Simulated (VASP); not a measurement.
**LaZn under changes of volume**

One of the cells (26.895 Å³/atom); the others are scaled copies at fixed shape and fractional positions:

```xyz
2
Lattice="3.7748 0.0000 0.0000 0.0000 3.7748 0.0000 0.0000 0.0000 3.7748" Properties=species:S:1:pos:R:3 pbc="T T T"
La    1.8874    1.8874    1.8874
Zn    0.0000    0.0000    0.0000
```

```yaml
Program: VASP 6.6.1
Functional: PBE
Potentials_or_basis: VASP PAW PBE potentials, release 64 (La, Zn)
Cutoff: 520 eV
k_mesh: 7 × 7 × 7
Occupations: fermi-dirac, width 0.05 eV
Spin: no spin polarisation
```

```tsv
volume (Å³/atom)	energy over the lowest point (meV/atom)	pressure (GPa)
24.785	24.54	4.2
25.313	12.67	3.0
25.840	?	?
26.895	0.00	-0.2
27.422	2.25	-1.1
27.949	7.24	-1.9
```

**Question.** What does the run at 25.840 Å³/atom give?

**Answer.** Energy over the lowest point 4.87 meV/atom; pressure 1.8 GPa.

Worked out: A Birch-Murnaghan fit of order 3 (a polynomial in V^(-2/3)) to the other rows has its minimum at 26.76 Å³/atom with B0 = V·E''(V) = 48 GPa and B' = 4.0. It gives 4.88 meV/atom at 25.840 Å³/atom, against the run's 4.87, and -dE/dV = 1.8 GPa, against 1.8.

Energies are extrapolated to zero smearing.

Run times: 6 timed runs behind this (PBE equation of state; inputs of 2 atoms) took 20 to 24 s of wall time each (median 22 s), on one MPI rank of Intel Xeon Platinum 8488C (Sapphire Rapids). Launch command: `mpirun -np 1 vasp_std > vasp.out`. The hosts were shared with other jobs.
